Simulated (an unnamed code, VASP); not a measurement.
# SnPHO3 in two plane-wave programs, part 2 of 2

Aim: how closely do two programs agree when they are given the same cell, functional and k mesh? The cell is taken from a series of runs on this material, whose earlier steps may have relaxed, scaled, displaced or heated it; both programs get it as it stands.

VASP 6.6.1 and the unnamed code.

So far: The structure; the unnamed code: single point, HSE06.

### 3. VASP: single point, HSE06

Level of this step: HSE06; plane waves and PAW (Sn_d, H, P, O) (VASP).

The same cell, functional and mesh now go to VASP, with its own data sets.

Lines of VASP's logs that name or quote its potential files are left out.

The run reads the wave functions of an earlier VASP run, which isn't shown here.

Input file INCAR:

```
SYSTEM = SnPHO3
PREC = Accurate
ENCUT = 520
EDIFF = 1E-06
NELM = 100
ISMEAR = 0
SIGMA = 0.01
LREAL = .FALSE.
ALGO = Normal
LHFCALC = .TRUE.
AEXX = 0.25
GGA = PE
HFSCREEN = 0.208
LASPH = .TRUE.
NBANDS = 50
PRECFOCK = Fast
LORBIT = 11
LWAVE = .FALSE.
LCHARG = .FALSE.
KPAR = 2
NCORE = 4
ISIF = 2
```

Input file POSCAR:

```
SnPHO3
1.0
    3.6793640000     -6.4203360000      0.0000000000
    3.6793640000      6.4203360000      0.0000000000
   -2.5027100285      0.0000000000      4.1767592021
Sn H P O
2 2 2 6
Direct
    0.0206152378      0.7344358247      0.9146505338
    0.7344358247      0.0206152378      0.4146505338
    0.4304362591      0.3092148855      0.9154948926
    0.3092148855      0.4304362591      0.4154948926
    0.6465182863      0.3654188947      0.1135273913
    0.3654188947      0.6465182863      0.6135273913
    0.7653839386      0.5941433197      0.4189270721
    0.5941433197      0.7653839386      0.9189270721
    0.5741616461      0.1484765519      0.1705485643
    0.1484765519      0.5741616461      0.6705485643
    0.7914425606      0.4004725949      0.9237215459
    0.4004725949      0.7914425606      0.4237215459
```

Input file KPOINTS:

```
Automatic mesh
0
Gamma
2 2 4
0 0 0
```

PAW data sets: Sn_d, H, P and O (PBE family, release 64).

Started as:

```console
> mpirun -np 8 vasp_std
```

Numbers of over 12 decimals in the logs are rounded to 6 here.

Log:

```text
[banner, memory and clock lines left out]
running    8 mpi-ranks, on    1 nodes
 distrk:  each k-point on    4 cores,    2 groups
 distr:  one band on    4 cores,    1 groups

 POSCAR found type information on POSCAR SnH P O
 POSCAR found :  4 types and      12 ions
 LDA part: xc-table for (Slater+PW92), standard interpolation
 found WAVECAR, reading the header
 POSCAR, INCAR and KPOINTS ok, starting setup
 FFT: planning ... GRIDC
 FFT: planning ... GRID_SOFT
 FFT: planning ... GRID
 reading WAVECAR
 the WAVECAR file was read successfully
 initial charge from wavefunction
 entering main loop
       N       E                     dE             d eps       ncg     rms          rms(c)
DAV:   1    -0.908219292683E+02   -0.90822E+02   -0.15909E+00  1136   0.886E+00    0.201E+00
DAV:   2    -0.908552305739E+02   -0.33301E-01   -0.25691E-01  1096   0.237E+00    0.246E+00
DAV:   3    -0.908475122864E+02    0.77183E-02   -0.21341E-02  1432   0.103E+00    0.159E+00
DAV:   4    -0.908463328992E+02    0.11794E-02   -0.58718E-03  1240   0.407E-01    0.899E-01
DAV:   5    -0.908457439526E+02    0.58895E-03   -0.69637E-04  1104   0.167E-01    0.496E-01
DAV:   6    -0.908455512675E+02    0.19269E-03   -0.23673E-04  1168   0.917E-02    0.276E-01
DAV:   7    -0.908454983574E+02    0.52910E-04   -0.36845E-05  1384   0.515E-02    0.161E-01
DAV:   8    -0.908454806832E+02    0.17674E-04   -0.14713E-05  1312   0.344E-02    0.922E-02
DAV:   9    -0.908454770150E+02    0.36682E-05   -0.80251E-06  1240   0.194E-02    0.516E-02
DAV:  10    -0.908454764232E+02    0.59182E-06   -0.13637E-06   824   0.921E-03
   1 F= -.90845476E+02 E0= -.90845476E+02  d E =-.107396E-24
```

From OUTCAR (step 3):

```text
ion  position               nearest neighbor table
   1  0.021  0.734  0.915-  10 2.17  11 2.20   7 2.21   5 3.34
   2  0.734  0.021  0.415-   9 2.17  12 2.20   8 2.21   6 3.34
   3  0.430  0.309  0.915-   5 1.41
   4  0.309  0.430  0.415-   6 1.41
   5  0.647  0.365  0.114-   3 1.41   9 1.54   7 1.55  11 1.56   1 3.34
   6  0.365  0.647  0.614-   4 1.41  10 1.54   8 1.55  12 1.56   2 3.34
   7  0.765  0.594  0.419-   5 1.55   1 2.21
   8  0.594  0.765  0.919-   6 1.55   2 2.21
   9  0.574  0.148  0.171-   5 1.54   2 2.17
  10  0.148  0.574  0.671-   6 1.54   1 2.17
  11  0.791  0.400  0.924-   5 1.56   1 2.20
  12  0.400  0.791  0.424-   6 1.56   2 2.20

  LATTYP: Found a base centered monoclinic cell.
 ALAT       =     7.3587280000
 B/A-ratio  =     1.7449580960
 C/A-ratio  =     0.6616871829
 COS(beta)  =    -0.5139904634

 Subroutine GETGRP returns: Found  2 space group operations
 (whereof  1 operations were pure point group operations)

The static configuration has the point symmetry C_1 .
 The point group associated with its full space group is C_1h.

 Found      9 irreducible k-points:

   k-points           NKPTS =      9   k-points in BZ     NKDIM =     16   number of bands    NBANDS=     50

   dimension x,y,z NGX =    56 NGY =   56 NGZ =   36
   dimension x,y,z NGXF=   112 NGYF=  112 NGZF=   72

   ENCUT  =  520.0 eV  38.22 Ry    6.18 a.u.  13.76 13.76  9.05*2*pi/ulx,y,z

   NELECT =      76.0000    total number of electrons

 k-points in reciprocal lattice and weights: Automatic mesh
   0.00000000  0.00000000  0.00000000       0.062
   0.50000000  0.00000000  0.00000000       0.125
   0.50000000  0.50000000  0.00000000       0.062
   0.00000000  0.00000000  0.25000000       0.125
   0.50000000  0.00000000  0.25000000       0.250
   0.50000000  0.50000000  0.25000000       0.125
   0.00000000  0.00000000  0.50000000       0.062
   0.50000000  0.00000000  0.50000000       0.125
   0.50000000  0.50000000  0.50000000       0.062

  exchange ACFDT corr.  =         0.00000000  see jH, gK, PRB 81, 115126

 average (electrostatic) potential at core
       1 -98.1043       2 -98.1043       3 -30.5920       4 -30.5920       5 -84.3466
       6 -84.3466       7 -66.7001       8 -66.7001       9 -66.8084      10 -66.8084
      11 -66.8346      12 -66.8346

 E-fermi :   0.9196

 k-point     1 :       0.0000    0.0000    0.0000
  band No.  band energies     occupation
    ...
     34      -1.5238      2.00000
     35      -1.1821      2.00000
     36      -1.1410      2.00000
     37      -0.0012      2.00000
     38       0.8492      2.00000
     39       5.7633      0.00000
     40       6.8410      0.00000
     41       7.1847      0.00000
     42       7.3601      0.00000
     43       7.5353      0.00000
    ...

 k-point     2 :       0.5000    0.0000    0.0000
  band No.  band energies     occupation
    ...
     34      -1.4392      2.00000
     35      -1.3219      2.00000
     36      -1.1872      2.00000
     37       0.0914      2.00000
     38       0.6447      2.00000
     39       6.2099      0.00000
     40       6.4262      0.00000
     41       7.0401      0.00000
     42       7.5168      0.00000
     43       7.7523      0.00000
    ...

 k-point     3 :       0.5000    0.5000    0.0000
  band No.  band energies     occupation
    ...
     34      -1.4041      2.00000
     35      -1.2054      2.00000
     36      -1.1510      2.00000
     37       0.2399      2.00000
     38       0.2456      2.00000
     39       6.3558      0.00000
     40       6.3767      0.00000
     41       6.8066      0.00000
     42       7.1087      0.00000
     43       8.1899      0.00000
    ...

  Total       -6.4951755     -4.4817494     -4.9369375      0.0000000      0.0000000      1.4207624
  in kB      -52.7353127    -36.3880020    -40.0837431      0.0000000      0.0000000     11.5353850
  external PRESSURE =     -43.0690193 kB  Pullay stress =       0.0000000 kB

  energy-cutoff  :      520.00
  volume of cell :      197.33
      direct lattice vectors                 reciprocal lattice vectors
     3.679364000 -6.420336000  0.000000000     0.135893051 -0.077877544  0.081426983
     3.679364000  6.420336000  0.000000000     0.135893051  0.077877544  0.081426983
    -2.502710029  0.000000000  4.176759202     0.000000000  0.000000000  0.239420075

 POSITION                                       TOTAL-FORCE (eV/Angst)
 -----------------------------------------------------------------------------------
      0.48900      4.58297      3.82028        -0.179674     -0.218419     -0.308953
      1.74036     -4.58297      1.73190        -0.179674      0.218419     -0.308953
      0.43023     -0.77828      3.82380         0.132752     -0.240571      0.185528
      1.68158      0.77828      1.73542         0.132752      0.240571      0.185528
      3.43916     -1.80475      0.47418         0.082446     -0.259276      0.173610
      2.18780      1.80475      2.56256         0.082446      0.259276      0.173610
      3.95374     -1.09942      1.74976        -0.321130     -0.602959     -0.559294
      2.70239      1.09942      3.83814        -0.321130      0.602959     -0.559294
      2.23202     -2.73304      0.71234         0.719395      0.292306      0.021925
      0.98066      2.73304      2.80072         0.719395     -0.292306      0.021925
      2.07368     -2.51016      3.85816        -0.433789      0.507350      0.487183
      3.32504      2.51016      1.76978        -0.433789     -0.507350      0.487183
 -----------------------------------------------------------------------------------
    total drift:                                0.001023     -0.000017     -0.000647

  FREE ENERGIE OF THE ION-ELECTRON SYSTEM (eV)
  ---------------------------------------------------
  free  energy   TOTEN  =       -90.8454764232 eV

  energy  without entropy=      -90.8454764232  energy(sigma->0) =      -90.84547642

 total charge
# of ion       s       p       d       tot
------------------------------------------
    1        1.384   0.602  10.046  12.032
    2        1.384   0.602  10.046  12.032
    3        0.604   0.023   0.000   0.627
    4        0.604   0.023   0.000   0.627
    5        0.926   1.490   0.000   2.416
    6        0.926   1.490   0.000   2.416
    7        1.575   3.586   0.000   5.161
    8        1.575   3.586   0.000   5.161
    9        1.571   3.603   0.000   5.174
   10        1.571   3.603   0.000   5.174
   11        1.573   3.578   0.000   5.151
   12        1.573   3.578   0.000   5.151
--------------------------------------------------
tot         15.265  25.764  20.093  61.122

[... 3 further parts left out ...]
```

The k-mesh is coarse for exact exchange; levels may shift by about 0.1 eV on a finer one.

### 4. Differences

Known differences besides the potentials themselves: exact exchange at q = 0 is treated differently, which shows on coarse meshes; VASP keeps PBE cores, the unnamed code makes them for the functional; fixed occupations in the unnamed code, narrow Gaussian smearing in VASP; the cutoff is 420 eV in the unnamed code and 520 eV in VASP; VASP takes a coarser grid for exact exchange (PRECFOCK = Fast). Total energies have different zeros and are not compared.

Both answers:

| quantity | unnamed code | VASP | difference |
| --- | --- | --- | --- |
| gap on the k mesh (eV) | 4.951 | 4.914 | +0.037 |

A gap on the mesh is an upper bound, since the band edges may lie between its points.

### 5. What came out

```
difference in gap on the k mesh (single point, HSE06) : 0.037 eV
```

In words: The difference in gap on the k mesh is 0.037 eV (single point, HSE06), within the 0.08 eV picked in this series as the mark of a large difference. How closely two codes agree says nothing of how well the functional describes the real material.

[Lines on the potential files, build, host, timing and source positions are cut from VASP's logs without a mark.]

[Logs are printed without paths, hosts, clocks, repeated set-up lines and the standing remarks that a program may print on its own settings, such as how far it seeks lower states.]

[Hosts, paths, dates, database ids (printed as entryN), source tags and the programs' standing remarks are cut or masked in the printed files.]

[VASP runs that did not converge can be left out without a line of their own.]
